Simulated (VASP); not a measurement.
# CuIr2S4 (I4_1/amd) in VASP: single point with BLYP

Aim: the single point of CuIr2S4 with BLYP.

All numbers are computed with VASP 6.6.1; they aren't measurements. Logs are shortened: lines on timing, memory, paths and dates and some standing lists are left out, and cuts for length are marked.

## Step 1: The cell of the first run

The typed cell holds 14 atoms: a = 7.163 Å, b = 7.163 Å, c = 7.163 Å, α = 120.01°, β = 120.01°, γ = 89.99°.

## Step 2: Single point, BLYP

File INCAR:

```
PREC = Accurate
ENCUT = 520
EDIFF = 1E-7
ISMEAR = 0
SIGMA = 0.1
LREAL = F
LASPH = T
NELM = 60
ALGO = Normal
ISIF = 2
LWAVE = F
LCHARG = T
GGA = B5
ALDAX = 1.0
AGGAX = 1.0
AGGAC = 1.0
ALDAC = 0.0
LELF = T
LVHAR = T
NBANDS = 66
```

File KPOINTS:

```
regular mesh
0
Gamma
  6 6 6
```

File POSCAR:

```
CuIr2S4
1.0
   -3.5812112225      3.5812112225      5.0656643861
    3.5812112225     -3.5812112225      5.0656643861
    3.5812112225      3.5812112225     -5.0656643861
Cu Ir S
2 4 8
Direct
    0.0000000000      0.0000000000      0.0000000000
    0.7500000000      0.2500000000      0.5000000000
    0.8750000000      0.6250000000      0.2500000000
    0.3750000000      0.6250000000      0.2500000000
    0.3750000000      0.6250000000      0.7500000000
    0.3750000000      0.1250000000      0.7500000000
    0.6138612432      0.3862838755      0.2275773677
    0.1362838755      0.4087065079      0.2724226323
    0.1587065079      0.3862838755      0.7724226323
    0.1362838755      0.8638612432      0.7275773677
    0.1361387568      0.8637161245      0.2724226323
    0.6137161245      0.3861387568      0.7724226323
    0.5912934921      0.8637161245      0.7275773677
    0.6137161245      0.8412934921      0.2275773677
```

Potentials or basis: VASP PAW PBE potentials, release 64 (Cu, Ir, S).

Command:

```
$ cat potpaw_PBE.64/Cu/POTCAR potpaw_PBE.64/Ir/POTCAR potpaw_PBE.64/S/POTCAR > POTCAR
$ mpirun -np 1 vasp_std > vasp.out
```

OUTCAR:

```text
PREC = Accurate
   ENCUT = 520
   EDIFF = 1E-7
   ISMEAR = 0
   LREAL = F
   LASPH = T
   NELM = 60
   ISIF = 2
   GGA = B5

 ion  position               nearest neighbor table
   1  0.000  0.000  0.000-  10 2.39  11 2.39   8 2.39  13 2.39
   2  0.750  0.250  0.500-   7 2.39  12 2.39   9 2.39  14 2.39
   3  0.875  0.625  0.250-   7 2.42  11 2.42   8 2.42  14 2.42  12 2.42  10 2.42
   4  0.375  0.625  0.250-   8 2.42  14 2.42  11 2.42   7 2.42  13 2.42   9 2.42
   5  0.375  0.625  0.750-   9 2.42  13 2.42  12 2.42  10 2.42   8 2.42  14 2.42
   6  0.375  0.125  0.750-  10 2.42  12 2.42   9 2.42  13 2.42   7 2.42  11 2.42
   7  0.614  0.386  0.228-   2 2.39   3 2.42   4 2.42   6 2.42
   8  0.136  0.409  0.272-   1 2.39   4 2.42   3 2.42   5 2.42
   9  0.159  0.386  0.772-   2 2.39   5 2.42   6 2.42   4 2.42
  10  0.136  0.864  0.728-   1 2.39   6 2.42   5 2.42   3 2.42
  11  0.136  0.864  0.272-   1 2.39   3 2.42   4 2.42   6 2.42
  12  0.614  0.386  0.772-   2 2.39   6 2.42   5 2.42   3 2.42
  13  0.591  0.864  0.728-   1 2.39   5 2.42   6 2.42   4 2.42
  14  0.614  0.841  0.228-   2 2.39   4 2.42   3 2.42   5 2.42

  LATTYP: Found a body centered tetragonal cell.
 ALAT       =     7.1624224450
 C/A-ratio  =     1.4145114799

  Lattice vectors:

 A1 = (  -3.5812112225,   3.5812112225,   5.0656643861)
 A2 = (   3.5812112225,  -3.5812112225,   5.0656643861)
 A3 = (   3.5812112225,   3.5812112225,  -5.0656643861)

Analysis of symmetry for initial positions (statically):
=====================================================================
 Subroutine PRICEL returns:
 Original cell was already a primitive cell.

 Routine SETGRP: Setting up the symmetry group for a
 body centered tetragonal supercell.

 Subroutine GETGRP returns: Found 16 space group operations
 (whereof  8 operations were pure point group operations)
 out of a pool of 16 trial point group operations.

The static configuration has the point symmetry D_2d.
 The point group associated with its full space group is D_4h.

Analysis of symmetry for dynamics (positions and initial velocities):
=====================================================================
 Subroutine PRICEL returns:
 Original cell was already a primitive cell.

 Routine SETGRP: Setting up the symmetry group for a
 body centered tetragonal supercell.

 Subroutine GETGRP returns: Found 16 space group operations
 (whereof  8 operations were pure point group operations)
 out of a pool of 16 trial point group operations.

The dynamic configuration has the point symmetry D_2d.
 The point group associated with its full space group is D_4h.

 Subroutine INISYM returns: Found 16 space group operations
 (whereof  8 operations are pure point group operations),
 and found     1 'primitive' translations

----------------------------------------------------------------------------------------

                                     Primitive cell

  volume of cell :     259.8701

  direct lattice vectors                    reciprocal lattice vectors
    -3.581211222  3.581211222  5.065664386     0.000000000  0.139617568  0.098703736
     3.581211222 -3.581211222  5.065664386     0.139617568  0.000000000  0.098703736
     3.581211222  3.581211222 -5.065664386     0.139617568  0.139617568  0.000000000

  length of vectors
     7.163176901  7.163176901  7.163176901     0.170983896  0.170983896  0.197449058

  position of ions in fractional coordinates (direct lattice)
     0.000000000  0.000000000  0.000000000
     0.750000000  0.250000000  0.500000000
     0.875000000  0.625000000  0.250000000
     0.375000000  0.625000000  0.250000000
     0.375000000  0.625000000  0.750000000
     0.375000000  0.125000000  0.750000000
     0.613861243  0.386283875  0.227577368
     0.136283875  0.408706508  0.272422632
     0.158706508  0.386283875  0.772422632
     0.136283875  0.863861243  0.727577368
     0.136138757  0.863716125  0.272422632
     0.613716125  0.386138757  0.772422632
     0.591293492  0.863716125  0.727577368
     0.613716125  0.841293492  0.227577368

  ion indices of the primitive-cell ions
   primitive index   ion index
                 1           1
                 2           2
                 3           3
                 4           4
                 5           5
                 6           6
                 7           7
                 8           8
                 9           9
                10          10
                11          11
                12          12
                13          13
                14          14

----------------------------------------------------------------------------------------

 KPOINTS: regular mesh

Automatic generation of k-mesh.
 Grid dimensions read from file:
 generate k-points for:    6    6    6

 Generating k-lattice:

  Cartesian coordinates                     Fractional coordinates (reciprocal lattice)
     0.000000000  0.023269595  0.016450623     0.166666667  0.000000000  0.000000000
     0.023269595  0.000000000  0.016450623     0.000000000  0.166666667  0.000000000
     0.023269595  0.023269595  0.000000000     0.000000000  0.000000000  0.166666667

  Length of vectors
     0.028497316  0.028497316  0.032908176

  Shift w.r.t. Gamma in fractional coordinates (k-lattice)
     0.000000000  0.000000000  0.000000000

 Subroutine IBZKPT returns following result:
 ===========================================

 Found     30 irreducible k-points:

 Following reciprocal coordinates:
            Coordinates               Weight
  0.000000  0.000000  0.000000      1.000000
  0.166667  0.000000 -0.000000      8.000000
  0.333333  0.000000 -0.000000      8.000000
  0.500000  0.000000 -0.000000      4.000000
  0.166667  0.166667 -0.000000      8.000000
  0.333333  0.166667 -0.000000     16.000000
[... 16 lines left out ...]
 -0.333333 -0.333333  0.166667      8.000000
 -0.166667 -0.333333  0.166667      8.000000
 [... further k-points ...]
   k-points           NKPTS =     30   k-points in BZ     NKDIM =     30   number of bands    NBANDS=     66
   number of dos      NEDOS =    301   number of ions     NIONS =     14
   total plane-waves  NPLWV = 157464
   dimension x,y,z NGX =    54 NGY =   54 NGZ =   54
   dimension x,y,z NGXF=   108 NGYF=  108 NGZF=  108
   ions per type =               2   4   8
   NGX,Y,Z   is equivalent  to a cutoff of  12.53, 12.53, 12.53 a.u.
   NGXF,Y,Z  is equivalent  to a cutoff of  25.07, 25.07, 25.07 a.u.
 SYSTEM =  unknown system
   PREC   = accura    normal or accurate (medium, high low for compatibility)
   ISTART =      0    job   : 0-new  1-cont  2-samecut
   ICHARG =      2    charge: 1-file 2-atom 10-const
   ISPIN  =      1    spin polarized calculation?
   LNONCOLLINEAR =      F non collinear calculations
   LSORBIT =      F    spin-orbit coupling
   LASPH  =      T    aspherical Exc in radial PAW
   ENCUT  =  520.0 eV  38.22 Ry    6.18 a.u.  13.32 13.32 13.32*2*pi/ulx,y,z
   NELM   =     60;   NELMIN=  2; NELMDL= -5     # of ELM steps
   EDIFF  = 0.1E-06   stopping-criterion for ELM
   LREAL  =      F    real-space projection
   EDIFFG = 0.1E-05   stopping-criterion for IOM
   NSW    =      0    number of steps for IOM
   IBRION =     -1    ionic relax: 0-MD 1-quasi-New 2-CG
   NFREE  =      0    steps in history (QN), initial steepest desc. (CG)
   ISIF   =      2    stress and relaxation
   ISYM   =      2    0-nonsym 1-usesym 2-fastsym
   POTIM  = 0.5000    time-step for ionic-motion
   TEBEG  =    0.0;   TEEND  =   0.0 temperature during run
   PSTRESS=    0.0 pullay stress
   NELECT =     106.0000    total number of electrons
   NUPDOWN=      -1.0000    fix difference up-down
   EMIN   =  10.00;   EMAX   =-10.00  energy-range for DOS
   EFERMI =   0.00;   METHOD = LEGACY
   ISMEAR =     0;   SIGMA  =   0.10  broadening in eV -4-tet -1-fermi 0-gaus
   EFERMI_NEDOS =   21; number of points for ismear=-14 and -15
   IALGO  =     38    algorithm
   IMIX   =      4    mixing-type and parameters
     AMIX     =   0.40;   BMIX     =  1.00
     AMIX_MAG =   1.60;   BMIX_MAG =  1.00
  volume/ion in A,a.u.               =      18.56       125.26
  Fermi-wavevector in a.u.,A,eV,Ry     =   1.214110  2.294335 20.055845  1.474063
  Thomas-Fermi vector in A             =   2.349540
   LORBIT       =      0    0 simple, 1 ext, 2 COOP (PROOUT), +10 PAW based schemes
   GGA     = B5    functional components
   LHFCALC =     F    Hartree Fock is set to
   AEXX    =    0.0000 exact exchange contribution
   IVDW    =     0    specifies the selected vdW correction
   LEPSILON=     F    determine dielectric tensor
   LRPA    =     F    only Hartree local field effects (RPA)
 non-spin polarized calculation
 Gauss-broadening in eV      SIGMA  =   0.10
  energy-cutoff  :      520.00
  volume of cell :      259.87
 maximum number of plane-waves:      7046
 NGX is ok and might be reduce to    54
   NGX = 27   NGY = 27   NGZ = 27

 number of electron     106.0000026 magnetization

 Free energy of the ion-electron system (eV)
  ---------------------------------------------------
  ext. energy  EPLUGINS =         0.00000000
  ---------------------------------------------------
  free energy    TOTEN  =       -70.52223357 eV

  energy without entropy =      -70.46968540  energy(sigma->0) =      -70.49595948

 E-fermi :   5.6560     XC(G=0):  -9.8991

 val. band max:        5.6301609272   @ k =  -0.1667  -0.3333   0.1667
 cond. band min:       5.7077899154   @ k =  -0.1667   0.3333   0.1667
 fundamental gap:      0.0776289882
 Fermi energy:         5.6560357833

 k-point     1 :       0.0000    0.0000    0.0000
  band No.  band energies     occupation
      1      -8.9045      2.00000
      2      -7.3655      2.00000
      3      -7.3655      2.00000
      4      -7.3652      2.00000
      5      -7.3277      2.00000
      6      -7.0170      2.00000
[... 1621 lines left out ...]
     64      10.3607      0.00000
     65      10.4281      0.00000

 [... further k-points ...]

 [bands above 65 left out]

------------------------ aborting loop because EDIFF is reached ----------------------------------------

  FORCE on cell =-STRESS in cart. coord.  units (eV):
  Direction    XX          YY          ZZ          XY          YZ          ZX
  --------------------------------------------------------------------------------------
  -------------------------------------------------------------------------------------
  Total        0.9359111      0.9359111      0.9498928      0.0000000      0.0000000      0.0000000
  in kB        5.7701742      5.7701742      5.8563753      0.0000000      0.0000000      0.0000000
  external PRESSURE =       5.7989079 kB  Pullay stress =       0.0000000 kB

 VOLUME and BASIS-vectors are now :
 -----------------------------------------------------------------------------
  energy-cutoff  :      520.00
  volume of cell :      259.87
      direct lattice vectors                 reciprocal lattice vectors
    -3.581211222  3.581211222  5.065664386     0.000000000  0.139617568  0.098703736
     3.581211222 -3.581211222  5.065664386     0.139617568  0.000000000  0.098703736
     3.581211222  3.581211222 -5.065664386     0.139617568  0.139617568  0.000000000

 POSITION                                       TOTAL-FORCE (eV/Angst)
 -----------------------------------------------------------------------------------
      0.00000      0.00000      0.00000        -0.000000     -0.000000     -0.000000
      0.00000      3.58121      2.53283        -0.000000     -0.000000     -0.000000
     -0.00000      1.79061      6.33208         0.000000     -0.000000     -0.000000
      1.79061     -0.00000      3.79925        -0.000000     -0.000000     -0.000000
      3.58121      1.79061      1.26642         0.000000     -0.000000     -0.000000
      1.79061      3.58121     -1.26642        -0.000000     -0.000000     -0.000000
      0.00000      1.63001      3.91357         0.000000      0.039716     -0.030922
      1.95121     -0.00000      1.38074        -0.039716     -0.000000     -0.030922
      3.58121      1.95121     -1.15210        -0.000000     -0.039716     -0.030922
      5.21122      0.00000      1.38074         0.039716     -0.000000     -0.030922
      3.58121     -1.63001      3.68493         0.000000     -0.039716      0.030922
      1.95121      3.58121      1.15210        -0.039716     -0.000000      0.030922
      3.58121      1.63001      3.68493         0.000000      0.039716      0.030922
      1.63001      0.00000      6.21776         0.039716      0.000000      0.030922
 -----------------------------------------------------------------------------------
    total drift:                               -0.000000     -0.000000      0.000000

  FREE ENERGIE OF THE ION-ELECTRON SYSTEM (eV)
  ---------------------------------------------------
  free  energy   TOTEN  =       -70.5222335665 eV

  energy  without entropy=      -70.4696853982  energy(sigma->0) =      -70.49595948
```

Wall time 16 min (1 thread of Intel Xeon 6975P-C (Granite Rapids), shared host); peak memory 0.65 GiB.

What came out:

- Free energy: -70.5222 eV
- Pressure: 0.6 GPa
- Largest force: 0.050 eV/Å
- Band gap on the k mesh: zero (bands 53 and 54 overlap by 0.53 eV)

Forces in eV/Å, atoms in the order of the input:
```
Cu   0.000  0.000  0.000
Cu   0.000  0.000  0.000
Ir   0.000  0.000  0.000
Ir   0.000  0.000  0.000
Ir   0.000  0.000  0.000
Ir   0.000  0.000  0.000
S    0.000  0.040 -0.031
S   -0.040  0.000 -0.031
S    0.000 -0.040 -0.031
S    0.040  0.000 -0.031
S    0.000 -0.040  0.031
S   -0.040  0.000  0.031
S    0.000  0.040  0.031
S    0.040  0.000  0.031
```

Levels at points of the mesh, in eV from the Fermi level:
| k point | band 51 | band 52 | band 53 | band 54 | band 55 | band 56 |
| --- | --- | --- | --- | --- | --- | --- |
| (0.00, 0.00, 0.00) | -0.92 | -0.28 | -0.28 | -0.28 | 2.91 | 2.91 |
| (0.50, 0.00, 0.00) | -0.36 | -0.36 | -0.32 | -0.32 | 2.08 | 2.17 |
| (0.50, 0.50, 0.00) | -0.04 | -0.04 | 0.21 | 0.21 | 1.30 | 1.30 |
| (0.50, 0.50, 0.50) | -0.05 | -0.05 | 0.21 | 0.21 | 1.30 | 1.30 |

Caveat: the PAW data sets were made with another functional, which shifts forces and pressure a little; spin-orbit coupling is left out, which moves the levels of the heavy elements. With open d or f shells a metallic result of BLYP can be an artefact of self-interaction; +U or a hybrid may open a gap.

The gap in the log of VASP goes by the Fermi energy; the results here count the filled bands.